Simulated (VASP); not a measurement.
LuN in VASP 6.6.1, single-point calculation

INCAR

```
ISMEAR = -1
IBRION = -1
ENCUT = 520
EDIFF = 1E-9
PREC = Accurate
SIGMA = 0.02
MAXMIX = 5
NBANDS = 14
LWAVE = .FALSE.
ISIF = 2
NELM = 120
LCHARG = .FALSE.
NSW = 0
GGA = PE
LASPH = .TRUE.
LREAL = .FALSE.
```

KPOINTS

```
KPOINTS created by Atomic Simulation Environment
0
Gamma
10 10 10
0 0 0
```

POSCAR

```
Lu N
 1.0000000000000000
     0.0000000000000000    2.3689074902635379    2.3689074902635379
     2.3689074902635379    0.0000000000000000    2.3689074902635379
     2.3689074902635379    2.3689074902635379   -0.0000000000000000
 Lu  N
   1   1
Cartesian
 -0.0000000000000000  0.0000000000000000  0.0000000000000000
  2.3689074902635379  2.3689074902635379  2.3689074902635379
```

The recommended PBE PAW datasets give the neutral cell 14 valence electrons.

Command

```
mpirun -np 1 vasp_std
```

OSZICAR

```
N       E                     dE             d eps       ncg     rms          rms(c)
DAV:   1     0.463063238894E+02    0.46306E+02   -0.64602E+03  1902   0.117E+03
DAV:   2    -0.159400086369E+02   -0.62246E+02   -0.57506E+02  2210   0.445E+02
DAV:   3    -0.187752702963E+02   -0.28353E+01   -0.28180E+01  1890   0.809E+01
DAV:   4    -0.187908007681E+02   -0.15530E-01   -0.15524E-01  1944   0.347E+00
DAV:   5    -0.187909131587E+02   -0.11239E-03   -0.11239E-03  1704   0.223E-01    0.278E+01
DAV:   6    -0.166083588853E+02    0.21826E+01   -0.94453E+00  2076   0.314E+01    0.237E+01
DAV:   7    -0.165469188583E+02    0.61440E-01   -0.55549E-01  1996   0.788E+00    0.155E+01
DAV:   8    -0.165515768002E+02   -0.46579E-02   -0.53484E-02  2004   0.379E+00    0.316E+00
DAV:   9    -0.165501673177E+02    0.14095E-02   -0.31491E-03  2044   0.608E-01    0.383E-01
DAV:  10    -0.165502871430E+02   -0.11983E-03   -0.28483E-04  2076   0.218E-01    0.976E-02
DAV:  11    -0.165502854931E+02    0.16499E-05   -0.23491E-05  1884   0.578E-02    0.522E-02
DAV:  12    -0.165502852265E+02    0.26661E-06   -0.25583E-06  1980   0.150E-02    0.209E-02
DAV:  13    -0.165502851043E+02    0.12219E-06   -0.38616E-07  2070   0.785E-03    0.508E-04
DAV:  14    -0.165502851662E+02   -0.61898E-07   -0.34793E-08  1932   0.198E-03    0.231E-04
DAV:  15    -0.165502851845E+02   -0.18246E-07   -0.12936E-09  1276   0.762E-04    0.151E-04
DAV:  16    -0.165502851832E+02    0.13033E-08   -0.21810E-10   712   0.282E-04    0.695E-05
DAV:  17    -0.165502851824E+02    0.79842E-09   -0.15457E-10   712   0.302E-04
   1 F= -.16550285E+02 E0= -.16550282E+02  d E =-.667544E-05
```

From OUTCAR

```
k-points           NKPTS =     47   k-points in BZ     NKDIM =     47   number of bands    NBANDS=     14

   NELECT =      14.0000    total number of electrons

   dimension x,y,z NGX =    28 NGY =   28 NGZ =   28
   dimension x,y,z NGXF=    56 NGYF=   56 NGZF=   56

  energy-cutoff  :      520.00
  volume of cell :       26.59
      direct lattice vectors                 reciprocal lattice vectors
     0.000000000  2.368907490  2.368907490    -0.211067761  0.211067761  0.211067761
     2.368907490  0.000000000  2.368907490     0.211067761 -0.211067761  0.211067761
     2.368907490  2.368907490  0.000000000     0.211067761  0.211067761 -0.211067761

 k-points in reciprocal lattice and weights: KPOINTS created by Atomic Simulation Env
   0.00000000  0.00000000  0.00000000       0.001
   0.10000000  0.00000000  0.00000000       0.008
   0.20000000  0.00000000  0.00000000       0.008
   0.30000000  0.00000000  0.00000000       0.008
   0.40000000  0.00000000  0.00000000       0.008
   0.50000000  0.00000000  0.00000000       0.004
   0.10000000  0.10000000  0.00000000       0.006
   0.20000000  0.10000000  0.00000000       0.024
   ...

 E-fermi :   4.0246

 k-point     1 :       0.0000    0.0000    0.0000
  band No.  band energies     occupation
      1     -20.6064      2.00000
      2     -20.6064      2.00000
      3     -20.6064      2.00000
      4      -9.8364      2.00000
      5       3.9158      1.99137
      6       3.9158      1.99137
      7       3.9158      1.99137
      8       7.4877      0.00000
      9       7.4877      0.00000
     10       7.4877      0.00000
     11       7.7591      0.00000
     12       9.7988      0.00000
     13       9.7988      0.00000
     14      15.8264      0.00000

 k-point     2 :       0.1000    0.0000    0.0000
  band No.  band energies     occupation
      1     -20.7020      2.00000
      2     -20.6138      2.00000
      3     -20.6138      2.00000
      4      -9.6421      2.00000
      5       3.1388      2.00000
      6       3.5477      2.00000
      7       3.5477      2.00000
      8       7.5222      0.00000
      9       7.7700      0.00000
     10       7.7700      0.00000
     11       8.4946      0.00000
     12      10.3574      0.00000
     13      10.3574      0.00000
     14      16.5730      0.00000

 k-point     3 :       0.2000    0.0000    0.0000
  band No.  band energies     occupation
      1     -20.9411      2.00000
      2     -20.6332      2.00000
      3     -20.6332      2.00000
      4      -9.1273      2.00000
      5       1.6964      2.00000
      6       2.7980      2.00000
      7       2.7980      2.00000
      8       7.7039      0.00000
      9       8.5222      0.00000
     10       8.5222      0.00000
     11       9.9186      0.00000
     12      11.7086      0.00000
     13      11.7086      0.00000
     14      18.3673      0.00000

 k-point     4 :       0.3000    0.0000    0.0000
  band No.  band energies     occupation
      1     -21.2177      2.00000
      2     -20.6569      2.00000
      3     -20.6569      2.00000
      4      -8.4630      2.00000
      5       0.3198      2.00000
      6       2.0943      2.00000
      7       2.0943      2.00000
      8       8.2799      0.00000
      9       9.6050      0.00000
     10       9.6050      0.00000
     11      11.1880      0.00000
     12      13.3416      0.00000
     13      13.3416      0.00000
     14      19.2175      0.00000

 ...

  Total        0.2835893      0.2835893      0.2835893     -0.0000000     -0.0000000      0.0000000
  in kB       17.0893704     17.0893704     17.0893704     -0.0000000     -0.0000000      0.0000000
  external PRESSURE =      17.0893704 kB  Pullay stress =       0.0000000 kB

 POSITION                                       TOTAL-FORCE (eV/Angst)
 -----------------------------------------------------------------------------------
      0.00000      0.00000      0.00000         0.000000     -0.000000      0.000000
      2.36891      2.36891      2.36891         0.000000      0.000000      0.000000
 -----------------------------------------------------------------------------------
    total drift:                                0.000000      0.000000      0.000000

  FREE ENERGIE OF THE ION-ELECTRON SYSTEM (eV)
  ---------------------------------------------------
  free  energy   TOTEN  =       -16.5502851824 eV

  energy  without entropy=      -16.5502785069  energy(sigma->0) =      -16.55028184
```

It converged. Results: gap between bands v and c on the k mesh 0.22 eV; least direct gap on the k mesh 0.77 eV; pressure 1.7 GPa. Band v is the last that the valence electrons fill when counted band by band, and c is the next.

On sound settings PBE gives a gap of 0.22 eV on its mesh and a pressure of 1.7 GPa for the intended cell.

The run took about 26 s on one core of a shared host (Intel Xeon Platinum 8488C) and held 0.17 GiB at most.
